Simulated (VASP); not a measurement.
# NaSnPCO7 (P2_1/m) in VASP: electric field gradients with r2SCAN

Aim: the electric field gradients of NaSnPCO7 with r2SCAN.

Program: VASP 6.6.1. These are calculated values, not measurements. Logs are shortened: lines on timing, memory, paths and dates and some standing lists are left out, and cuts for length are marked.

### 1 Starting point

The structure is monoclinic, space group P2_1/m (No. 11). Conventional cell: a = 5.332 Å, b = 6.588 Å, c = 8.793 Å, α = 90.00°, β = 91.74°, γ = 90.00°. Na (site symmetry m) has 4 O at 2.28 to 2.44 Å as nearest neighbours. Around Sn (site symmetry m) lie 6 O at 2.03 to 2.12 Å. P (site symmetry m) is surrounded by 4 O at 1.54 to 1.55 Å. Around C (site symmetry m) lie 3 O at 1.24 to 1.35 Å. O (site symmetry m) is surrounded by 1 C at 1.24 Å. O (site symmetry m) has 1 C at 1.35 Å as nearest neighbours. O (site symmetry m) is surrounded by 1 C at 1.34 Å. O (site symmetry 1) has 1 P at 1.55 Å as nearest neighbours.

The cell comes from a database or a generator and needn't be the stable form of this composition.

### 2 Electric field gradients, r2SCAN

Input file POSCAR:

```
NaSnPCO7
1.0
    5.3319400000      0.0000000000      0.0000000000
    0.0000000000      6.5877690000      0.0000000000
   -0.2670500000      0.0000000000      8.7884710000
Na Sn P C O
2 2 2 2 14
Direct
    0.2293190000      0.2500000000      0.0854730000
    0.7706810000      0.7500000000      0.9145270000
    0.2196170000      0.7500000000      0.3322090000
    0.7803830000      0.2500000000      0.6677910000
    0.2754370000      0.2500000000      0.4305410000
    0.7245630000      0.7500000000      0.5694590000
    0.2971780000      0.7500000000      0.0462900000
    0.7028220000      0.2500000000      0.9537100000
    0.6672420000      0.2500000000      0.0923570000
    0.0676610000      0.7500000000      0.1061210000
    0.4796070000      0.7500000000      0.1539280000
    0.2117790000      0.0661860000      0.3259260000
    0.2117790000      0.4338140000      0.3259260000
    0.8723840000      0.7500000000      0.4217960000
    0.5594030000      0.2500000000      0.4749400000
    0.4405970000      0.7500000000      0.5250600000
    0.1276160000      0.2500000000      0.5782040000
    0.7882210000      0.5661860000      0.6740740000
    0.7882210000      0.9338140000      0.6740740000
    0.5203930000      0.2500000000      0.8460720000
    0.9323390000      0.2500000000      0.8938790000
    0.3327580000      0.7500000000      0.9076430000
```

Input file INCAR.step1:

```
PREC = Accurate
ENCUT = 520
ISMEAR = -1
SIGMA = 0.02
LREAL = Auto
LASPH = True
NELM = 100
NBANDS = 89
GGA = PE
ALGO = Normal
EDIFF = 1E-4
LWAVE = True
LCHARG = False
```

Input file INCAR.step2:

```
PREC = Accurate
ENCUT = 520
EDIFF = 1E-8
ISMEAR = -1
SIGMA = 0.02
LREAL = Auto
LASPH = True
NELM = 100
ALGO = Normal
ISIF = 2
LWAVE = False
LCHARG = False
METAGGA = R2SCAN
LMIXTAU = True
LEFG = True
NBANDS = 89
ISTART = 1
```

Input file KPOINTS:

```
Automatic mesh
0
Gamma
  4 3 3
```

Potentials or basis: VASP PAW PBE potentials, release 64 (Na_pv, Sn_d, P, C, O).

Started as:

```sh
$ cat potpaw_PBE.64/Na_pv/POTCAR potpaw_PBE.64/Sn_d/POTCAR potpaw_PBE.64/P/POTCAR potpaw_PBE.64/C/POTCAR potpaw_PBE.64/O/POTCAR > POTCAR
$ cp INCAR.step1 INCAR
$ mpirun -np 1 vasp_std > vasp.out
$ cp INCAR.step2 INCAR
$ mpirun -np 1 vasp_std > vasp.out
```

OUTCAR:

```text
PREC = Accurate
   ENCUT = 520
   EDIFF = 1E-8
   ISMEAR = -1
   LREAL = Auto
   LASPH = True
   NELM = 100
   ISIF = 2
   METAGGA = R2SCAN
   ISTART = 1

 ion  position               nearest neighbor table
   1  0.229  0.250  0.085-  21 2.28   9 2.33
   2  0.771  0.750  0.915-  10 2.28  22 2.33
   3  0.220  0.750  0.332-  14 2.03  16 2.04  12 2.08  13 2.08  10 2.12  11 2.12   7 2.56   6 3.36

   4  0.780  0.250  0.668-  17 2.03  15 2.04  18 2.08  19 2.08  21 2.12  20 2.12   8 2.56   5 3.36

   5  0.275  0.250  0.431-  17 1.54  13 1.55  12 1.55  15 1.55   4 3.36
   6  0.725  0.750  0.569-  14 1.54  18 1.55  19 1.55  16 1.55   3 3.36
   7  0.297  0.750  0.046-  22 1.24  11 1.34  10 1.35   3 2.56
   8  0.703  0.250  0.954-   9 1.24  20 1.34  21 1.35   4 2.56
   9  0.667  0.250  0.092-   8 1.24   1 2.33
  10  0.068  0.750  0.106-   7 1.35   3 2.12   2 2.28
  11  0.480  0.750  0.154-   7 1.34   3 2.12
  12  0.212  0.066  0.326-   5 1.55   3 2.08
  13  0.212  0.434  0.326-   5 1.55   3 2.08
  14  0.872  0.750  0.422-   6 1.54   3 2.03
  15  0.559  0.250  0.475-   5 1.55   4 2.04
  16  0.441  0.750  0.525-   6 1.55   3 2.04
  17  0.128  0.250  0.578-   5 1.54   4 2.03
  18  0.788  0.566  0.674-   6 1.55   4 2.08
  19  0.788  0.934  0.674-   6 1.55   4 2.08
  20  0.520  0.250  0.846-   8 1.34   4 2.12
  21  0.932  0.250  0.894-   8 1.35   4 2.12   1 2.28
  22  0.333  0.750  0.908-   7 1.24   2 2.33

  LATTYP: Found a simple monoclinic cell.
 ALAT       =     5.3319400000
 B/A-ratio  =     1.2355294696
 C/A-ratio  =     1.6490296980
 COS(beta)  =    -0.0303723819

  Lattice vectors:

 A1 = (   5.3319400000,   0.0000000000,   0.0000000000)
 A2 = (   0.0000000000,   6.5877690000,   0.0000000000)
 A3 = (  -0.2670500000,   0.0000000000,   8.7884710000)

Analysis of symmetry for initial positions (statically):
=====================================================================
 Subroutine PRICEL returns:
 Original cell was already a primitive cell.

 Routine SETGRP: Setting up the symmetry group for a
 simple monoclinic supercell.

 Subroutine GETGRP returns: Found  4 space group operations
 (whereof  2 operations were pure point group operations)
 out of a pool of  4 trial point group operations.

The static configuration has the point symmetry S_2 .
 The point group associated with its full space group is C_2h.

Analysis of symmetry for dynamics (positions and initial velocities):
=====================================================================
 Subroutine PRICEL returns:
 Original cell was already a primitive cell.

 Routine SETGRP: Setting up the symmetry group for a
 simple monoclinic supercell.

 Subroutine GETGRP returns: Found  4 space group operations
 (whereof  2 operations were pure point group operations)
 out of a pool of  4 trial point group operations.

The dynamic configuration has the point symmetry S_2 .
 The point group associated with its full space group is C_2h.

 Subroutine INISYM returns: Found  4 space group operations
 (whereof  2 operations are pure point group operations),
 and found     1 'primitive' translations

----------------------------------------------------------------------------------------

                                     Primitive cell

  volume of cell :     308.7002

  direct lattice vectors                    reciprocal lattice vectors
     5.331940000  0.000000000  0.000000000     0.187548997  0.000000000  0.005698939
     0.000000000  6.587769000  0.000000000     0.000000000  0.151796458  0.000000000
    -0.267050000  0.000000000  8.788471000     0.000000000  0.000000000  0.113785435

  length of vectors
     5.331940000  6.587769000  8.792527408     0.187635562  0.151796458  0.113785435

  position of ions in fractional coordinates (direct lattice)
     0.229319000  0.250000000  0.085473000
     0.770681000  0.750000000  0.914527000
     0.219617000  0.750000000  0.332209000
     0.780383000  0.250000000  0.667791000
     0.275437000  0.250000000  0.430541000
     0.724563000  0.750000000  0.569459000
[... 14 lines left out ...]
     0.932339000  0.250000000  0.893879000
[... 95 lines left out ...]
   POTIM  = 0.5000    time-step for ionic-motion
   TEBEG  =    0.0;   TEEND  =   0.0 temperature during run
   PSTRESS=    0.0 pullay stress
   NELECT =     144.0000    total number of electrons
   NUPDOWN=      -1.0000    fix difference up-down
   EMIN   =  10.00;   EMAX   =-10.00  energy-range for DOS
   EFERMI =   0.00;   METHOD = LEGACY
   ISMEAR =    -1;   SIGMA  =   0.02  broadening in eV -4-tet -1-fermi 0-gaus
   EFERMI_NEDOS =   21; number of points for ismear=-14 and -15
   IALGO  =     38    algorithm
   IMIX   =      4    mixing-type and parameters
     AMIX     =   0.40;   BMIX     =  1.00
     AMIX_MAG =   1.60;   BMIX_MAG =  1.00
  volume/ion in A,a.u.               =      14.03        94.69
  Fermi-wavevector in a.u.,A,eV,Ry     =   1.269648  2.399287 21.932675  1.612006
  Thomas-Fermi vector in A             =   2.402678
   LORBIT       =      0    0 simple, 1 ext, 2 COOP (PROOUT), +10 PAW based schemes
   METAGGA = R2SCAN    functional components
   LHFCALC =     F    Hartree Fock is set to
   AEXX    =    0.0000 exact exchange contribution
   IVDW    =     0    specifies the selected vdW correction
   LEPSILON=     F    determine dielectric tensor
   LRPA    =     F    only Hartree local field effects (RPA)
 non-spin polarized calculation
  energy-cutoff  :      520.00
  volume of cell :      308.70
 maximum number of plane-waves:      8342
   NGX = 19   NGY = 25   NGZ = 33

 number of electron     143.9999970 magnetization

 Free energy of the ion-electron system (eV)
  ---------------------------------------------------
  ext. energy  EPLUGINS =         0.00000000
  ---------------------------------------------------
  free energy    TOTEN  =      -221.05998409 eV

  energy without entropy =     -221.05998409  energy(sigma->0) =     -221.05998409

 E-fermi :   0.6957     XC(G=0):  -9.3695

 val. band max:        0.2037399130   @ k =   0.0000   0.0000   0.0000
 cond. band min:       3.9496253782   @ k =   0.0000   0.0000   0.0000
 fundamental gap:      3.7458854652
 Fermi energy:         0.6956943946

 k-point     1 :       0.0000    0.0000    0.0000
  band No.  band energies     occupation
      1     -22.4340      2.00000
      2     -22.4191      2.00000
      3     -21.9380      2.00000
      4     -21.7340      2.00000
      5     -21.3849      2.00000
      6     -21.3755      2.00000
[... 1207 lines left out ...]
     83       9.6231      0.00000
     84       9.9475      0.00000
 [bands above 84 left out]

------------------------ aborting loop because EDIFF is reached ----------------------------------------

  FORCE on cell =-STRESS in cart. coord.  units (eV):
  Direction    XX          YY          ZZ          XY          YZ          ZX
  --------------------------------------------------------------------------------------
  -------------------------------------------------------------------------------------
  Total       -8.9396484     -7.7337386     -9.9743527      0.0000000      0.0000000      0.3091087
  in kB      -46.3974466    -40.1386844    -51.7676395      0.0000000      0.0000000      1.6042974
  external PRESSURE =     -46.1012569 kB  Pullay stress =       0.0000000 kB

 VOLUME and BASIS-vectors are now :
 -----------------------------------------------------------------------------
  energy-cutoff  :      520.00
  volume of cell :      308.70
      direct lattice vectors                 reciprocal lattice vectors
     5.331940000  0.000000000  0.000000000     0.187548997  0.000000000  0.005698939
     0.000000000  6.587769000  0.000000000     0.000000000  0.151796458  0.000000000
    -0.267050000  0.000000000  8.788471000     0.000000000  0.000000000  0.113785435

 POSITION                                       TOTAL-FORCE (eV/Angst)
 -----------------------------------------------------------------------------------
      1.19989      1.64694      0.75118        -0.016140      0.000000     -0.011663
      3.86500      4.94083      8.03729         0.016140      0.000000      0.011663
      1.08227      4.94083      2.91961         0.002647      0.000000     -0.075803
      3.98262      1.64694      5.86886        -0.002647      0.000000      0.075803
      1.35364      1.64694      3.78380         0.025304      0.000000     -0.108640
      3.71125      4.94083      5.00467        -0.025304      0.000000      0.108640
[... 14 lines left out ...]
      4.73247      1.64694      7.85583        -0.460671      0.000000     -0.194034
      1.53186      4.94083      7.97679        -0.057230      0.000000      0.523105
 -----------------------------------------------------------------------------------
    total drift:                               -0.000000     -0.000000      0.000000

  FREE ENERGIE OF THE ION-ELECTRON SYSTEM (eV)
  ---------------------------------------------------
  free  energy   TOTEN  =      -221.0599840872 eV

  energy  without entropy=     -221.0599840872  energy(sigma->0) =     -221.05998409

 Electric field gradients (V/A^2)
---------------------------------------------------------------------
 ion       V_xx      V_yy      V_zz      V_xy      V_xz      V_yz
---------------------------------------------------------------------
   1      -9.234    17.924    -8.690     0.000    -8.233     0.000
   2      -9.234    17.924    -8.690     0.000    -8.233    -0.000
   3       8.016    32.344   -40.360    -0.000     8.919    -0.000
   4       8.016    32.344   -40.360    -0.000     8.919    -0.000
   5       1.977    -0.943    -1.033    -0.000     0.591    -0.000
   6       1.977    -0.943    -1.033    -0.000     0.591    -0.000
[... 14 lines left out ...]
  21      57.518   -64.360     6.842    -0.000   -82.652     0.000
  22    -120.914    28.027    92.888    -0.000   -44.605     0.000
---------------------------------------------------------------------

 Electric field gradients after diagonalization (V/A^2)
 (convention: |V_zz| > |V_xx| > |V_yy|)
----------------------------------------------------------------------
 ion       V_xx      V_yy      V_zz     asymmetry (V_yy - V_xx)/ V_zz
----------------------------------------------------------------------
   1     -17.199    -0.725    17.924       0.919
   2     -17.199    -0.725    17.924       0.919
   3      32.344     9.608   -41.952       0.542
   4      32.344     9.608   -41.952       0.542
   5      -1.145    -0.943     2.088       0.097
   6      -1.145    -0.943     2.088       0.097
[... 14 lines left out ...]
  21     -64.360   -54.268   118.628       0.085
  22     101.820    28.027  -129.847       0.568
----------------------------------------------------------------------

           NMR quadrupolar parameters

 Cq : quadrupolar parameter    Cq=e*Q*V_zz/h
 eta: asymmetry parameters     (V_yy - V_xx)/ V_zz
 Q  : nuclear electric quadrupole moment in mb (millibarn)
----------------------------------------------------------------------
 ion       Cq(MHz)       eta       Q (mb)
----------------------------------------------------------------------
   1       0.043       0.919       1.000
   2       0.043       0.919       1.000
   3      -0.101       0.542       1.000
   4      -0.101       0.542       1.000
   5       0.005       0.097       1.000
   6       0.005       0.097       1.000
[... 14 lines left out ...]
  21       0.287       0.085       1.000
  22      -0.314       0.568       1.000
----------------------------------------------------------------------
```

Wall time 37 min (1 thread of Intel Xeon Platinum 8259CL at 2.50GHz (Skylake/Cascade Lake), shared host); peak memory 0.55 GiB.

What came out:

```yaml
Free_energy: -221.0600 eV
Pressure: -4.6 GPa
Largest_force: 0.547 eV/Å
Band_gap_on_the_k_mesh: 3.75 eV, direct
```

Forces on the atoms (eV/Å):
```
Na  -0.016  0.000 -0.012
Na   0.016  0.000  0.012
Sn   0.003  0.000 -0.076
Sn  -0.003  0.000  0.076
P    0.025  0.000 -0.109
P   -0.025  0.000  0.109
C   -0.004  0.000  0.015
C    0.004  0.000 -0.015
O    0.057  0.000 -0.523
O    0.461  0.000  0.194
O   -0.469  0.000 -0.082
O    0.203  0.160  0.438
O    0.203 -0.160  0.438
O    0.010  0.000  0.547
O   -0.445  0.000  0.162
O    0.445  0.000 -0.162
O   -0.010  0.000 -0.547
O   -0.203  0.160 -0.438
O   -0.203 -0.160 -0.438
O    0.469  0.000  0.082
O   -0.461  0.000 -0.194
O   -0.057  0.000  0.523
```

Electric field gradients, principal values (V/Å²):
| atom | Vxx | Vyy | Vzz |
| --- | --- | --- | --- |
| 1 Na | -0.725 | -17.199 | 17.924 |
| 2 Na | -0.725 | -17.199 | 17.924 |
| 3 Sn | 9.608 | 32.344 | -41.952 |
| 4 Sn | 9.608 | 32.344 | -41.952 |
| 5 P | -0.943 | -1.145 | 2.088 |
| 6 P | -0.943 | -1.145 | 2.088 |
| 7 C | -4.238 | -30.235 | 34.473 |
| 8 C | -4.238 | -30.235 | 34.473 |
| 9 O | 28.027 | 101.820 | -129.847 |
| 10 O | -54.268 | -64.360 | 118.628 |
| 11 O | -52.597 | -66.782 | 119.379 |
| 12 O | -34.913 | -80.082 | 114.994 |
| 13 O | -34.913 | -80.082 | 114.994 |
| 14 O | -44.930 | -76.527 | 121.456 |
| 15 O | -41.503 | -80.215 | 121.718 |
| 16 O | -41.503 | -80.215 | 121.718 |
| 17 O | -44.930 | -76.527 | 121.456 |
| 18 O | -34.913 | -80.082 | 114.994 |
| 19 O | -34.913 | -80.082 | 114.994 |
| 20 O | -52.597 | -66.782 | 119.379 |
| 21 O | -54.268 | -64.360 | 118.628 |
| 22 O | 28.027 | 101.820 | -129.847 |

Caveat: the standard files for N, O and F lose accuracy on very short bonds; the PAW data sets were made with another functional, which shifts forces and pressure a little; spin-orbit coupling is left out, which moves the levels of the heavy elements; an odd mesh through Γ misses points on the zone boundary, where band edges often lie.
